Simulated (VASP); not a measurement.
# PNF2 (Cmc2_1) in VASP: single point with r2SCAN

Aim: the single point of PNF2 with r2SCAN.

All numbers are computed with VASP 6.6.1; they aren't measurements. Logs are shortened: lines on timing, memory, paths and dates and some standing lists are left out, and cuts for length are marked.

### 1 The cell of the first run

Symmetry: Cmc2_1, No. 36, orthorhombic system. Conventional cell: a = 8.688 Å, b = 5.344 Å, c = 4.934 Å, α = 90.00°, β = 90.00°, γ = 90.00°. P (site symmetry m) has 2 F at 1.54 Å and 2 N at 1.55 Å within 2.1 Å. N (site symmetry m) has 2 P at 1.55 Å within 2.1 Å. Within 2.1 Å of F (site symmetry 1) lie 1 P at 1.54 Å.

### 2 Single point, r2SCAN

Contents of POSCAR:

```
PNF2
1.0
    4.3438056410     -2.6717893035      0.0000000000
    4.3438056410      2.6717893035      0.0000000000
    0.0000000000      0.0000000000      4.9335330996
P N F
2 2 4
Direct
    0.1388327905      0.8611672095      0.5040020834
    0.8611672095      0.1388327905      0.0040020834
    0.0936424422      0.9063575578      0.1926471197
    0.9063575578      0.0936424422      0.6926471197
    0.8182537381      0.4513860624      0.0711768985
    0.1817462619      0.5486139376      0.5711768985
    0.5486139376      0.1817462619      0.0711768985
    0.4513860624      0.8182537381      0.5711768985
```

Contents of INCAR.step1:

```
SYSTEM = PNF2
PREC = Accurate
ENCUT = 910
ISMEAR = 0
SIGMA = 0.02
LREAL = .FALSE.
LASPH = .TRUE.
NELM = 120
NBANDS = 34
GGA = PE
ALGO = Normal
EDIFF = 1E-5
LWAVE = .TRUE.
LCHARG = .FALSE.
GGA_COMPAT = .FALSE.
```

Contents of INCAR.step2:

```
SYSTEM = PNF2
PREC = Accurate
ENCUT = 910
EDIFF = 1E-6
ISMEAR = 0
SIGMA = 0.02
LREAL = .FALSE.
LASPH = .TRUE.
NELM = 120
ALGO = Normal
ISIF = 2
LWAVE = .FALSE.
LCHARG = .FALSE.
METAGGA = R2SCAN
LMIXTAU = .TRUE.
NBANDS = 34
ISTART = 1
GGA_COMPAT = .FALSE.
```

Contents of KPOINTS:

```
Automatic mesh
0
G
  6 6 6
  0 0 0
```

Potentials or basis: VASP PAW PBE potentials, release 64 (P, N_h, F_h).

Command:

```sh
> cat potpaw_PBE.64/P/POTCAR potpaw_PBE.64/N_h/POTCAR potpaw_PBE.64/F_h/POTCAR > POTCAR
> cp INCAR.step1 INCAR
> mpirun -np 1 vasp_std > vasp.out
> cp INCAR.step2 INCAR
> mpirun -np 1 vasp_std > vasp.out
```

OUTCAR:

```text
SYSTEM = PNF2
   PREC = Accurate
   ENCUT = 910
   EDIFF = 1E-6
   ISMEAR = 0
   LREAL = .FALSE.
   LASPH = .TRUE.
   NELM = 120
   ISIF = 2
   METAGGA = R2SCAN
   ISTART = 1

 ion  position               nearest neighbor table
   1  0.139  0.861  0.504-   6 1.54   8 1.54   4 1.55   3 1.55   2 2.88   2 2.88
   2  0.861  0.139  0.004-   5 1.54   7 1.54   3 1.55   4 1.55   1 2.88   1 2.88
   3  0.094  0.906  0.193-   2 1.55   1 1.55
   4  0.906  0.094  0.693-   1 1.55   2 1.55
   5  0.818  0.451  0.071-   2 1.54
   6  0.182  0.549  0.571-   1 1.54
   7  0.549  0.182  0.071-   2 1.54
   8  0.451  0.818  0.571-   1 1.54

  LATTYP: Found a base centered orthorhombic cell.
 ALAT       =     5.3435786070
 B/A-ratio  =     1.6258039641
 C/A-ratio  =     0.9232638766

  Lattice vectors:

 A1 = (  -4.3438056410,  -2.6717893035,   0.0000000000)
 A2 = (   4.3438056410,  -2.6717893035,   0.0000000000)
 A3 = (   0.0000000000,   0.0000000000,   4.9335330996)

Analysis of symmetry for initial positions (statically):
=====================================================================
 Subroutine PRICEL returns:
 Original cell was already a primitive cell.

 Routine SETGRP: Setting up the symmetry group for a
 base centered orthorhombic supercell.

 Subroutine GETGRP returns: Found  4 space group operations
 (whereof  2 operations were pure point group operations)
 out of a pool of  8 trial point group operations.

The static configuration has the point symmetry C_1h.
 The point group associated with its full space group is C_2v.

Analysis of symmetry for dynamics (positions and initial velocities):
=====================================================================
 Subroutine PRICEL returns:
 Original cell was already a primitive cell.

 Routine SETGRP: Setting up the symmetry group for a
 base centered orthorhombic supercell.

 Subroutine GETGRP returns: Found  4 space group operations
 (whereof  2 operations were pure point group operations)
 out of a pool of  8 trial point group operations.

The dynamic configuration has the point symmetry C_1h.
 The point group associated with its full space group is C_2v.

 Subroutine INISYM returns: Found  4 space group operations
 (whereof  2 operations are pure point group operations),
 and found     1 'primitive' translations

----------------------------------------------------------------------------------------

                                     Primitive cell

  volume of cell :     114.5145

  direct lattice vectors                    reciprocal lattice vectors
     4.343805641 -2.671789304  0.000000000     0.115106439 -0.187140505  0.000000000
     4.343805641  2.671789304  0.000000000     0.115106439  0.187140505  0.000000000
     0.000000000  0.000000000  4.933533100     0.000000000  0.000000000  0.202694495

  length of vectors
     5.099716220  5.099716220  4.933533100     0.219706761  0.219706761  0.202694495

  position of ions in fractional coordinates (direct lattice)
     0.138832790  0.861167210  0.504002083
     0.861167210  0.138832790  0.004002083
     0.093642442  0.906357558  0.192647120
     0.906357558  0.093642442  0.692647120
     0.818253738  0.451386062  0.071176898
     0.181746262  0.548613938  0.571176898
     0.548613938  0.181746262  0.071176898
     0.451386062  0.818253738  0.571176898

  ion indices of the primitive-cell ions
   primitive index   ion index
                 1           1
                 2           2
                 3           3
                 4           4
                 5           5
                 6           6
                 7           7
                 8           8

----------------------------------------------------------------------------------------

 KPOINTS: Automatic mesh

Automatic generation of k-mesh.
 Grid dimensions read from file:
 generate k-points for:    6    6    6

 Generating k-lattice:

  Cartesian coordinates                     Fractional coordinates (reciprocal lattice)
     0.019184407 -0.031190084  0.000000000     0.166666667 -0.000000000  0.000000000
     0.019184407  0.031190084  0.000000000    -0.000000000  0.166666667  0.000000000
     0.000000000  0.000000000  0.033782416     0.000000000  0.000000000  0.166666667

  Length of vectors
     0.036617794  0.036617794  0.033782416

  Shift w.r.t. Gamma in fractional coordinates (k-lattice)
     0.000000000  0.000000000  0.000000000

 Subroutine IBZKPT returns following result:
 ===========================================

 Found     52 irreducible k-points:

 Following reciprocal coordinates:
            Coordinates               Weight
  0.000000  0.000000  0.000000      1.000000
  0.166667 -0.000000  0.000000      4.000000
  0.333333  0.000000  0.000000      4.000000
  0.500000  0.000000  0.000000      2.000000
  0.166667  0.166667  0.000000      2.000000
  0.333333  0.166667  0.000000      4.000000
[... 16 lines left out ...]
  0.333333  0.333333  0.166667      4.000000
  0.500000  0.333333  0.166667      8.000000
 [... further k-points ...]
   k-points           NKPTS =     52   k-points in BZ     NKDIM =     52   number of bands    NBANDS=     34
   number of dos      NEDOS =    301   number of ions     NIONS =      8
   total plane-waves  NPLWV = 125000
   dimension x,y,z NGX =    50 NGY =   50 NGZ =   50
   dimension x,y,z NGXF=   100 NGYF=  100 NGZF=  100
   ions per type =               2   2   4
   NGX,Y,Z   is equivalent  to a cutoff of  16.30, 16.30, 16.85 a.u.
   NGXF,Y,Z  is equivalent  to a cutoff of  32.60, 32.60, 33.70 a.u.
 SYSTEM =  PNF2
   PREC   = accura    normal or accurate (medium, high low for compatibility)
   ISTART =      1    job   : 0-new  1-cont  2-samecut
   ICHARG =      0    charge: 1-file 2-atom 10-const
   ISPIN  =      1    spin polarized calculation?
   LNONCOLLINEAR =      F non collinear calculations
   LSORBIT =      F    spin-orbit coupling
   LASPH  =      T    aspherical Exc in radial PAW
   ENCUT  =  910.0 eV  66.88 Ry    8.18 a.u.  12.54 12.54 12.13*2*pi/ulx,y,z
   NELM   =    120;   NELMIN=  2; NELMDL=  0     # of ELM steps
   EDIFF  = 0.1E-05   stopping-criterion for ELM
   LREAL  =      F    real-space projection
   EDIFFG = 0.1E-04   stopping-criterion for IOM
   NSW    =      0    number of steps for IOM
   IBRION =     -1    ionic relax: 0-MD 1-quasi-New 2-CG
   NFREE  =      0    steps in history (QN), initial steepest desc. (CG)
   ISIF   =      2    stress and relaxation
   ISYM   =      2    0-nonsym 1-usesym 2-fastsym
   POTIM  = 0.5000    time-step for ionic-motion
   TEBEG  =    0.0;   TEEND  =   0.0 temperature during run
   PSTRESS=    0.0 pullay stress
   NELECT =      48.0000    total number of electrons
   NUPDOWN=      -1.0000    fix difference up-down
   EMIN   =  10.00;   EMAX   =-10.00  energy-range for DOS
   EFERMI =   0.00;   METHOD = LEGACY
   ISMEAR =     0;   SIGMA  =   0.02  broadening in eV -4-tet -1-fermi 0-gaus
   EFERMI_NEDOS =   21; number of points for ismear=-14 and -15
   IALGO  =     38    algorithm
   IMIX   =      4    mixing-type and parameters
     AMIX     =   0.40;   BMIX     =  1.00
     AMIX_MAG =   1.60;   BMIX_MAG =  1.00
  volume/ion in A,a.u.               =      14.31        96.60
  Fermi-wavevector in a.u.,A,eV,Ry     =   1.225185  2.315264 20.423413  1.501078
  Thomas-Fermi vector in A             =   2.360232
   LORBIT       =      0    0 simple, 1 ext, 2 COOP (PROOUT), +10 PAW based schemes
   METAGGA = R2SCAN    functional components
   LHFCALC =     F    Hartree Fock is set to
   AEXX    =    0.0000 exact exchange contribution
   IVDW    =     0    specifies the selected vdW correction
   LEPSILON=     F    determine dielectric tensor
   LRPA    =     F    only Hartree local field effects (RPA)
 non-spin polarized calculation
 Gauss-broadening in eV      SIGMA  =   0.02
  energy-cutoff  :      910.00
  volume of cell :      114.51
 maximum number of plane-waves:      7164
   NGX = 25   NGY = 25   NGZ = 25

 number of electron      47.9999999 magnetization

 Free energy of the ion-electron system (eV)
  ---------------------------------------------------
  ext. energy  EPLUGINS =         0.00000000
  ---------------------------------------------------
  free energy    TOTEN  =       -64.51905240 eV

  energy without entropy =      -64.51905240  energy(sigma->0) =      -64.51905240

 E-fermi :  -0.0072     XC(G=0):  -8.8684

 val. band max:       -0.2006406901   @ k =   0.0000   0.0000   0.0000
 cond. band min:       6.3008602999   @ k =   0.0000   0.0000   0.0000
 fundamental gap:      6.5015009899
 Fermi energy:        -0.0071719051

 k-point     1 :       0.0000    0.0000    0.0000
  band No.  band energies     occupation
      1     -26.7422      2.00000
      2     -26.5985      2.00000
      3     -25.6095      2.00000
      4     -25.5954      2.00000
      5     -17.7937      2.00000
      6     -15.5258      2.00000
[... 26 lines left out ...]
     33      12.6765      0.00000
     34      12.7981      0.00000

 k-point     2 :       0.1667   -0.0000    0.0000
  band No.  band energies     occupation
      1     -26.7296      2.00000
      2     -26.6046      2.00000
      3     -25.6156      2.00000
      4     -25.5963      2.00000
      5     -17.8024      2.00000
      6     -15.5244      2.00000
[... 26 lines left out ...]
     33      12.4206      0.00000
     34      12.5967      0.00000

 k-point     3 :       0.3333    0.0000    0.0000
  band No.  band energies     occupation
      1     -26.6976      2.00000
      2     -26.6238      2.00000
      3     -25.6264      2.00000
      4     -25.5996      2.00000
      5     -17.8197      2.00000
      6     -15.5218      2.00000
[... 26 lines left out ...]
     33      11.9703      0.00000
     34      12.8451      0.00000
[... 704 lines left out ...]
 k-point    23 :       0.3333    0.3333    0.1667
  band No.  band energies     occupation
      1     -26.6932      2.00000
      2     -26.6088      2.00000
      3     -25.6532      2.00000
      4     -25.5944      2.00000
      5     -17.7266      2.00000
      6     -15.7915      2.00000
[... 26 lines left out ...]
     33      12.6740      0.00000
     34      13.2617      0.00000

 k-point    24 :       0.5000    0.3333    0.1667
  band No.  band energies     occupation
      1     -26.6781      2.00000
      2     -26.6168      2.00000
      3     -25.6607      2.00000
      4     -25.5944      2.00000
      5     -17.7353      2.00000
      6     -15.7931      2.00000
[... 26 lines left out ...]
     33      12.5387      0.00000
     34      12.7436      0.00000

 [... further k-points ...]

------------------------ aborting loop because EDIFF is reached ----------------------------------------

  FORCE on cell =-STRESS in cart. coord.  units (eV):
  Direction    XX          YY          ZZ          XY          YZ          ZX
  --------------------------------------------------------------------------------------
  -------------------------------------------------------------------------------------
  Total       -1.0517631     -1.3234843     -1.5257098      0.0000000      0.0000000      0.0000000
  in kB      -14.7152573    -18.5169192    -21.3462644      0.0000000      0.0000000      0.0000000
  external PRESSURE =     -18.1928136 kB  Pullay stress =       0.0000000 kB

 VOLUME and BASIS-vectors are now :
 -----------------------------------------------------------------------------
  energy-cutoff  :      910.00
  volume of cell :      114.51
      direct lattice vectors                 reciprocal lattice vectors
     4.343805641 -2.671789304  0.000000000     0.115106439 -0.187140505  0.000000000
     4.343805641  2.671789304  0.000000000     0.115106439  0.187140505  0.000000000
     0.000000000  0.000000000  4.933533100     0.000000000  0.000000000  0.202694495

 POSITION                                       TOTAL-FORCE (eV/Angst)
 -----------------------------------------------------------------------------------
      4.34381      1.92993      2.48651         0.000000      0.021321     -0.011096
      4.34381     -1.92993      0.01974         0.000000     -0.021321     -0.011096
      4.34381      2.17140      0.95043         0.000000      0.137207      0.099322
      4.34381     -2.17140      3.41720         0.000000     -0.137207      0.099322
      5.51507     -0.98019      0.35115        -0.144639     -0.117555     -0.044113
      3.17254      0.98019      2.81792         0.144639      0.117555     -0.044113
      3.17254     -0.98019      0.35115         0.144639     -0.117555     -0.044113
      5.51507      0.98019      2.81792        -0.144639      0.117555     -0.044113
 -----------------------------------------------------------------------------------
    total drift:                                0.000000      0.000000      0.000057

  FREE ENERGIE OF THE ION-ELECTRON SYSTEM (eV)
  ---------------------------------------------------
  free  energy   TOTEN  =       -64.5190524042 eV

  energy  without entropy=      -64.5190524042  energy(sigma->0) =      -64.51905240
```

Wall time 13 min (1 thread of Intel Xeon 6975P-C (Granite Rapids), shared host); peak memory 0.62 GiB.

Results:

```yaml
Free_energy: -64.5191 eV
Pressure: -1.8 GPa
Largest_force: 0.192 eV/Å
Band_gap_on_the_k_mesh: 6.50 eV
```

Forces in eV/Å, atoms in the order of the input:
```
P    0.000  0.021 -0.011
P    0.000 -0.021 -0.011
N    0.000  0.137  0.099
N    0.000 -0.137  0.099
F   -0.145 -0.118 -0.044
F    0.145  0.118 -0.044
F    0.145 -0.118 -0.044
F   -0.145  0.118 -0.044
```

Levels at points of the mesh, in eV from the valence-band top:
```
           k point  band 22  band 23  band 24  band 25  band 26  band 27
(0.00, 0.00, 0.00)    -1.60    -0.12     0.00     6.50     7.14     9.24
(0.50, 0.00, 0.00)    -1.48    -0.11    -0.05     6.93     8.24     9.46
(0.50, 0.50, 0.00)    -1.69    -0.06    -0.01     6.92     8.38     8.78
(0.00, 0.00, 0.50)    -1.15    -0.91    -0.91     8.00     8.00     9.35
(0.50, 0.00, 0.50)    -1.21    -0.92    -0.92     8.45     8.45     9.13
(0.50, 0.50, 0.50)    -1.17    -0.94    -0.94     8.26     8.26     8.92
```

Caveat: the cutoff is under 1.25 times the usual one of these potentials, so pressure, stress and relaxed cells hold a basis-set (Pulay) error; the PAW data sets were made with another functional, which shifts forces and pressure a little. A k mesh can miss the band edges.
